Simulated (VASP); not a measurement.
# MgRh (P4mm) in VASP: notebook

The runs below take MgRh through single point, with r2SCAN.

Program: VASP 6.6.1. These are calculated values, not measurements. Logs are shortened: lines on timing, memory, paths and dates and some standing lists are left out, and cuts for length are marked.

**1. The cell of the first run**

It takes space group P4mm (No. 99, tetragonal). The conventional cell has a = 3.099 Å, b = 3.099 Å, c = 3.099 Å, α = 90.00°, β = 90.00°, γ = 90.00°. Mg (site symmetry 4mm) has 8 Rh at 2.63 to 2.74 Å and 6 Mg at 3.10 Å within 3.5 Å. Rh (site symmetry 4mm) has 8 Mg at 2.63 to 2.74 Å and 6 Rh at 3.10 Å within 3.5 Å.

**2. Single point, r2SCAN**

POSCAR

```
MgRh
1.0
    3.0992000000      0.0000000000      0.0000000000
    0.0000000000      3.0992000000      0.0000000000
    0.0000000000      0.0000000000      3.0992000000
Mg Rh
1 1
Direct
    0.0322663913      0.0000000000      0.0000000000
    0.5000000000      0.5000000000      0.5000000000
```

INCAR.step1

```
SYSTEM = MgRh
ALGO = Normal
EDIFF = 1E-4
ENCUT = 520
GGA = PE
ISMEAR = 0
LASPH = .TRUE.
LCHARG = .FALSE.
LREAL = .FALSE.
LWAVE = .TRUE.
NBANDS = 16
NELM = 60
PREC = Accurate
SIGMA = 0.15
```

INCAR.step2

```
SYSTEM = MgRh
ALGO = Normal
EDIFF = 1E-6
ENCUT = 520
ISIF = 2
ISMEAR = 0
ISTART = 1
LASPH = .TRUE.
LCHARG = .FALSE.
LMIXTAU = .TRUE.
LREAL = .FALSE.
LWAVE = .FALSE.
METAGGA = R2SCAN
NBANDS = 16
NELM = 60
PREC = Accurate
SIGMA = 0.15
```

KPOINTS

```
k-points
0
G
  16 16 16
  0 0 0
```

Potentials or basis: VASP PAW PBE potentials, release 64 (Mg, Rh_pv).

Started as:

```sh
$ cat potpaw_PBE.64/Mg/POTCAR potpaw_PBE.64/Rh_pv/POTCAR > POTCAR
$ cp INCAR.step1 INCAR
$ mpirun -np 1 vasp_std > vasp.out
$ cp INCAR.step2 INCAR
$ mpirun -np 1 vasp_std > vasp.out
```

OUTCAR:

```text
SYSTEM = MgRh
   EDIFF = 1E-6
   ENCUT = 520
   ISIF = 2
   ISMEAR = 0
   ISTART = 1
   LASPH = .TRUE.
   LREAL = .FALSE.
   METAGGA = R2SCAN
   NELM = 60
   PREC = Accurate

 ion  position               nearest neighbor table
   1  0.032  0.000  0.000-   2 2.63   2 2.63   2 2.63   2 2.63   2 2.74   2 2.74   2 2.74   2 2.74

   2  0.500  0.500  0.500-   1 2.63   1 2.63   1 2.63   1 2.63   1 2.74   1 2.74   1 2.74   1 2.74

  LATTYP: Found a simple cubic cell.
 ALAT       =     3.0992000000

  Lattice vectors:

 A1 = (   3.0992000000,   0.0000000000,   0.0000000000)
 A2 = (   0.0000000000,   3.0992000000,   0.0000000000)
 A3 = (   0.0000000000,   0.0000000000,   3.0992000000)

Analysis of symmetry for initial positions (statically):
=====================================================================
 Subroutine PRICEL returns:
 Original cell was already a primitive cell.

 Routine SETGRP: Setting up the symmetry group for a
 simple cubic supercell.

 Subroutine GETGRP returns: Found  8 space group operations
 (whereof  8 operations were pure point group operations)
 out of a pool of 48 trial point group operations.

The static configuration has the point symmetry C_4v.

Analysis of symmetry for dynamics (positions and initial velocities):
=====================================================================
 Subroutine PRICEL returns:
 Original cell was already a primitive cell.

 Routine SETGRP: Setting up the symmetry group for a
 simple cubic supercell.

 Subroutine GETGRP returns: Found  8 space group operations
 (whereof  8 operations were pure point group operations)
 out of a pool of 48 trial point group operations.

The dynamic configuration has the point symmetry C_4v.

 Subroutine INISYM returns: Found  8 space group operations
 (whereof  8 operations are pure point group operations),
 and found     1 'primitive' translations

----------------------------------------------------------------------------------------

                                     Primitive cell

  volume of cell :      29.7679

  direct lattice vectors                    reciprocal lattice vectors
     3.099200000  0.000000000  0.000000000     0.322663913  0.000000000  0.000000000
     0.000000000  3.099200000  0.000000000     0.000000000  0.322663913  0.000000000
     0.000000000  0.000000000  3.099200000     0.000000000  0.000000000  0.322663913

  length of vectors
     3.099200000  3.099200000  3.099200000     0.322663913  0.322663913  0.322663913

  position of ions in fractional coordinates (direct lattice)
     0.032266391  0.000000000  0.000000000
     0.500000000  0.500000000  0.500000000

  ion indices of the primitive-cell ions
   primitive index   ion index
                 1           1
                 2           2

----------------------------------------------------------------------------------------

 KPOINTS: k-points

Automatic generation of k-mesh.
 Grid dimensions read from file:
 generate k-points for:   16   16   16

 Generating k-lattice:

  Cartesian coordinates                     Fractional coordinates (reciprocal lattice)
     0.020166495  0.000000000  0.000000000     0.062500000  0.000000000  0.000000000
     0.000000000  0.020166495  0.000000000     0.000000000  0.062500000  0.000000000
     0.000000000  0.000000000  0.020166495     0.000000000  0.000000000  0.062500000

  Length of vectors
     0.020166495  0.020166495  0.020166495

  Shift w.r.t. Gamma in fractional coordinates (k-lattice)
     0.000000000  0.000000000  0.000000000

 Subroutine IBZKPT returns following result:
 ===========================================

 Found    405 irreducible k-points:

 Following reciprocal coordinates:
            Coordinates               Weight
  0.000000  0.000000  0.000000      1.000000
  0.062500  0.000000  0.000000      2.000000
  0.000000  0.062500  0.000000      4.000000
  0.125000  0.000000  0.000000      2.000000
  0.000000  0.125000  0.000000      4.000000
  0.187500  0.000000  0.000000      2.000000
[... 16 lines left out ...]
  0.187500  0.062500  0.000000      8.000000
  0.000000  0.187500  0.062500      8.000000
 [... further k-points ...]
   k-points           NKPTS =    405   k-points in BZ     NKDIM =    405   number of bands    NBANDS=     16
   number of dos      NEDOS =    301   number of ions     NIONS =      2
   total plane-waves  NPLWV =  13824
   dimension x,y,z NGX =    24 NGY =   24 NGZ =   24
   dimension x,y,z NGXF=    48 NGYF=   48 NGZF=   48
   ions per type =               1   1
   NGX,Y,Z   is equivalent  to a cutoff of  12.87, 12.87, 12.87 a.u.
   NGXF,Y,Z  is equivalent  to a cutoff of  25.75, 25.75, 25.75 a.u.
 SYSTEM =  MgRh
   PREC   = accura    normal or accurate (medium, high low for compatibility)
   ISTART =      1    job   : 0-new  1-cont  2-samecut
   ICHARG =      0    charge: 1-file 2-atom 10-const
   ISPIN  =      1    spin polarized calculation?
   LNONCOLLINEAR =      F non collinear calculations
   LSORBIT =      F    spin-orbit coupling
   LASPH  =      T    aspherical Exc in radial PAW
   ENCUT  =  520.0 eV  38.22 Ry    6.18 a.u.   5.76  5.76  5.76*2*pi/ulx,y,z
   NELM   =     60;   NELMIN=  2; NELMDL=  0     # of ELM steps
   EDIFF  = 0.1E-05   stopping-criterion for ELM
   LREAL  =      F    real-space projection
   EDIFFG = 0.1E-04   stopping-criterion for IOM
   NSW    =      0    number of steps for IOM
   IBRION =     -1    ionic relax: 0-MD 1-quasi-New 2-CG
   NFREE  =      0    steps in history (QN), initial steepest desc. (CG)
   ISIF   =      2    stress and relaxation
   ISYM   =      2    0-nonsym 1-usesym 2-fastsym
   POTIM  = 0.5000    time-step for ionic-motion
   TEBEG  =    0.0;   TEEND  =   0.0 temperature during run
   PSTRESS=    0.0 pullay stress
   NELECT =      17.0000    total number of electrons
   NUPDOWN=      -1.0000    fix difference up-down
   EMIN   =  10.00;   EMAX   =-10.00  energy-range for DOS
   EFERMI =   0.00;   METHOD = LEGACY
   ISMEAR =     0;   SIGMA  =   0.15  broadening in eV -4-tet -1-fermi 0-gaus
   EFERMI_NEDOS =   21; number of points for ismear=-14 and -15
   IALGO  =     38    algorithm
   IMIX   =      4    mixing-type and parameters
     AMIX     =   0.40;   BMIX     =  1.00
     AMIX_MAG =   1.60;   BMIX_MAG =  1.00
  volume/ion in A,a.u.               =      14.88       100.44
  Fermi-wavevector in a.u.,A,eV,Ry     =   1.358235  2.566692 25.100054  1.844802
  Thomas-Fermi vector in A             =   2.485085
   LORBIT       =      0    0 simple, 1 ext, 2 COOP (PROOUT), +10 PAW based schemes
   METAGGA = R2SCAN    functional components
   LHFCALC =     F    Hartree Fock is set to
   AEXX    =    0.0000 exact exchange contribution
   IVDW    =     0    specifies the selected vdW correction
   LEPSILON=     F    determine dielectric tensor
   LRPA    =     F    only Hartree local field effects (RPA)
 non-spin polarized calculation
 Gauss-broadening in eV      SIGMA  =   0.15
  energy-cutoff  :      520.00
  volume of cell :       29.77
 maximum number of plane-waves:       840
 NGX is ok and might be reduce to    24
   NGX = 11   NGY = 11   NGZ = 11

 number of electron      17.0000011 magnetization

 Free energy of the ion-electron system (eV)
  ---------------------------------------------------
  ext. energy  EPLUGINS =         0.00000000
  ---------------------------------------------------
  free energy    TOTEN  =       -29.22715925 eV

  energy without entropy =      -29.21471301  energy(sigma->0) =      -29.22093613

 E-fermi :   6.6036     XC(G=0): -12.5551

 val. band max:        6.5862217268   @ k =   0.5000   0.2500   0.0625
 cond. band min:       6.6097208205   @ k =   0.5000   0.3750   0.2500
 fundamental gap:      0.0234990937
 Fermi energy:         6.6036384226

 k-point     1 :       0.0000    0.0000    0.0000
  band No.  band energies     occupation
      1     -39.9803      2.00000
      2     -39.9803      2.00000
      3     -39.9772      2.00000
      4      -0.7082      2.00000
      5       3.5899      2.00000
      6       3.6009      2.00000
[... 8 lines left out ...]
     15      24.5971      0.00000
     16      26.4111      0.00000

 k-point     2 :       0.0625    0.0000    0.0000
  band No.  band energies     occupation
      1     -39.9812      2.00000
      2     -39.9800      2.00000
      3     -39.9800      2.00000
      4      -0.6353      2.00000
      5       3.6087      2.00000
      6       3.6344      2.00000
[... 8 lines left out ...]
     15      24.8214      0.00000
     16      26.4122      0.00000

 k-point     3 :       0.0000    0.0625    0.0000
  band No.  band energies     occupation
      1     -39.9843      2.00000
      2     -39.9800      2.00000
      3     -39.9769      2.00000
      4      -0.6352      2.00000
      5       3.6149      2.00000
      6       3.6283      2.00000
[... 8 lines left out ...]
     15      24.8236      0.00000
     16      26.4122      0.00000

 k-point     4 :       0.1250    0.0000    0.0000
  band No.  band energies     occupation
      1     -39.9924      2.00000
      2     -39.9791      2.00000
      3     -39.9791      2.00000
      4      -0.4199      2.00000
      5       3.6627      2.00000
      6       3.7291      2.00000
[... 8 lines left out ...]
     15      25.5076      0.00000
     16      26.4166      0.00000
[... 324 lines left out ...]
 k-point    22 :       0.0625    0.0000    0.1250
  band No.  band energies     occupation
      1     -39.9952      2.00000
      2     -39.9800      2.00000
      3     -39.9788      2.00000
      4      -0.3474      2.00000
      5       3.6964      2.00000
      6       3.7493      2.00000
[... 8 lines left out ...]
     15      25.6507      0.00000
     16      26.4176      0.00000

 k-point    23 :       0.1875    0.0625    0.0000
  band No.  band energies     occupation
      1     -40.0088      2.00000
      2     -39.9817      2.00000
      3     -39.9775      2.00000
      4      -0.0015      2.00000
      5       3.7733      2.00000
      6       3.8935      2.00000
[... 8 lines left out ...]
     15      25.6893      0.00000
     16      26.3343      0.00000

 k-point    24 :       0.0000    0.1875    0.0625
  band No.  band energies     occupation
      1     -40.0119      2.00000
      2     -39.9817      2.00000
      3     -39.9744      2.00000
      4      -0.0001      2.00000
      5       3.7818      2.00000
      6       3.8858      2.00000
[... 8 lines left out ...]
     15      25.7306      0.00000
     16      26.2843      0.00000

 [... further k-points ...]

------------------------ aborting loop because EDIFF is reached ----------------------------------------

  FORCE on cell =-STRESS in cart. coord.  units (eV):
  Direction    XX          YY          ZZ          XY          YZ          ZX
  --------------------------------------------------------------------------------------
  -------------------------------------------------------------------------------------
  Total       -0.2031249     -0.1138688     -0.1138688      0.0000000      0.0000000      0.0000000
  in kB      -10.9326354     -6.1286724     -6.1286724      0.0000000      0.0000000      0.0000000
  external PRESSURE =      -7.7299934 kB  Pullay stress =       0.0000000 kB

 VOLUME and BASIS-vectors are now :
 -----------------------------------------------------------------------------
  energy-cutoff  :      520.00
  volume of cell :       29.77
      direct lattice vectors                 reciprocal lattice vectors
     3.099200000  0.000000000  0.000000000     0.322663913  0.000000000  0.000000000
     0.000000000  3.099200000  0.000000000     0.000000000  0.322663913  0.000000000
     0.000000000  0.000000000  3.099200000     0.000000000  0.000000000  0.322663913

 POSITION                                       TOTAL-FORCE (eV/Angst)
 -----------------------------------------------------------------------------------
      0.10000      0.00000      0.00000        -0.563419      0.000000     -0.000000
      1.54960      1.54960      1.54960         0.563419      0.000000      0.000000
 -----------------------------------------------------------------------------------
    total drift:                               -0.001202     -0.000000     -0.000000

  FREE ENERGIE OF THE ION-ELECTRON SYSTEM (eV)
  ---------------------------------------------------
  free  energy   TOTEN  =       -29.2271592471 eV

  energy  without entropy=      -29.2147130081  energy(sigma->0) =      -29.22093613
```

Run time: 2.8 min. Hardware: 1 thread of Intel Xeon Platinum 8559C (Emerald Rapids), shared host; peak memory 0.32 GiB.

What came out:

```
Free energy            : -29.2272 eV
Pressure               : -0.8 GPa
Largest force          : 0.563 eV/Å
Band gap on the k mesh : zero (an odd number of electrons rules out a gap without spin polarisation)
```

Forces on the atoms (eV/Å):
```
Mg  -0.563  0.000  0.000
Rh   0.563  0.000  0.000
```

Stress tensor (GPa, compression positive):
```
-1.09  0.00  0.00
 0.00 -0.61  0.00
 0.00  0.00 -0.61
```

Levels at points of the mesh, in eV from the Fermi level:
| k point | band 7 | band 8 | band 9 | band 10 | band 11 | band 12 |
| --- | --- | --- | --- | --- | --- | --- |
| (0.00, 0.00, 0.00) | -0.30 | -0.29 | -0.29 | 8.86 | 8.88 | 8.88 |
| (0.50, 0.00, 0.00) | -1.37 | -1.37 | -0.16 | 1.86 | 9.70 | 12.41 |
| (0.00, 0.50, 0.00) | -1.38 | -1.37 | -0.15 | 1.85 | 9.70 | 12.43 |
| (0.50, 0.50, 0.00) | -1.21 | 0.72 | 0.72 | 0.79 | 4.86 | 7.84 |
| (0.00, 0.50, 0.50) | -1.21 | 0.72 | 0.72 | 0.78 | 4.85 | 7.84 |
| (0.50, 0.50, 0.50) | 0.84 | 0.85 | 4.80 | 4.80 | 4.82 | 8.28 |

Caveat: the cell differs from its parent crystal (all Mg atoms moved -0.100 Å, as atom 1 towards its neighbour atom 1 (Mg) at 3.099 Å); the PAW data sets were made with another functional, which shifts forces and pressure a little.

**3. Single point, r2SCAN**

POSCAR, as its differences from that of step 2:

```diff
@@ -8,3 +8,3 @@
 Direct
-    0.0322663913      0.0000000000      0.0000000000
+   -0.0161331957      0.0000000000      0.0000000000
     0.5000000000      0.5000000000      0.5000000000
```

INCAR.step1

```
PREC     = Accurate       # precision mode
ENCUT    = 520            # plane-wave cutoff, eV
ISMEAR   = 0              # smearing method
SIGMA    = 0.15           # smearing width, eV
LREAL    = False          # projectors in reciprocal space
LASPH    = True           # aspherical terms in the spheres
NELM     = 60             # most SCF steps
NBANDS   = 16             # bands
GGA      = PE             # functional
ALGO     = Normal         # electronic algorithm
EDIFF    = 1E-4           # SCF threshold, eV
LWAVE    = True           # write WAVECAR
LCHARG   = False          # write CHGCAR
```

INCAR.step2

```
PREC     = Accurate       # precision mode
ENCUT    = 520            # plane-wave cutoff, eV
EDIFF    = 1E-7           # SCF threshold, eV
ISMEAR   = 0              # smearing method
SIGMA    = 0.15           # smearing width, eV
LREAL    = False          # projectors in reciprocal space
LASPH    = True           # aspherical terms in the spheres
NELM     = 60             # most SCF steps
ALGO     = Normal         # electronic algorithm
ISIF     = 2              # what is computed and relaxed
LWAVE    = False          # write WAVECAR
LCHARG   = False          # write CHGCAR
METAGGA  = R2SCAN         # meta-GGA
LMIXTAU  = True         
NBANDS   = 16             # bands
ISTART   = 1
```

KPOINTS

```
regular mesh
0
Gamma
  16 16 16
```

Potentials or basis: VASP PAW PBE potentials, release 64 (Mg, Rh_pv).

Started as:

```sh
$ cat potpaw_PBE.64/Mg/POTCAR potpaw_PBE.64/Rh_pv/POTCAR > POTCAR
$ cp INCAR.step1 INCAR
$ mpirun -np 1 vasp_std > vasp.out
$ cp INCAR.step2 INCAR
$ mpirun -np 1 vasp_std > vasp.out
```

Wall time 2.9 min (1 thread of Intel Xeon Platinum 8559C (Emerald Rapids), shared host); peak memory 0.31 GiB.

The run converged. Its results:

- Free energy: -29.2483 eV
- Pressure: -1.1 GPa
- Largest force: 0.282 eV/Å
- Band gap on the k mesh: zero (an odd number of electrons rules out a gap without spin polarisation)

Forces in eV/Å, atoms in the order of the input:
```
Mg   0.282  0.000  0.000
Rh  -0.282  0.000  0.000
```

Stress tensor (GPa, compression positive):
```
-1.17  0.00  0.00
 0.00 -1.05  0.00
 0.00  0.00 -1.05
```

Levels at points of the mesh, in eV from the Fermi level:
| k point | band 5 | band 6 | band 7 | band 8 | band 9 | band 10 | band 11 | band 12 | band 13 | band 14 |
| --- | --- | --- | --- | --- | --- | --- | --- | --- | --- | --- |
| (0.00, 0.00, 0.00) | -3.01 | -3.00 | -0.29 | -0.29 | -0.29 | 8.87 | 8.88 | 8.88 | 11.99 | 12.00 |
| (0.50, 0.00, 0.00) | -2.62 | -2.47 | -1.37 | -1.37 | -0.15 | 1.85 | 9.68 | 12.41 | 12.41 | 16.10 |
| (0.00, 0.50, 0.00) | -2.63 | -2.46 | -1.37 | -1.37 | -0.15 | 1.85 | 9.68 | 12.42 | 12.43 | 15.88 |
| (0.50, 0.50, 0.00) | -2.61 | -1.21 | -1.21 | 0.71 | 0.71 | 0.78 | 4.86 | 7.86 | 15.57 | 16.01 |
| (0.00, 0.50, 0.50) | -2.61 | -1.21 | -1.21 | 0.71 | 0.71 | 0.78 | 4.86 | 7.85 | 15.59 | 15.98 |
| (0.50, 0.50, 0.50) | -3.33 | -3.33 | 0.85 | 0.85 | 4.80 | 4.80 | 4.81 | 8.39 | 9.59 | 9.59 |

Caveat: the cell differs from its parent crystal (all Mg atoms moved +0.050 Å, as atom 1 towards its neighbour atom 1 (Mg) at 3.099 Å); the PAW data sets were made with another functional, which shifts forces and pressure a little.

The gap in the log of VASP goes by the Fermi energy; the results here count the filled bands.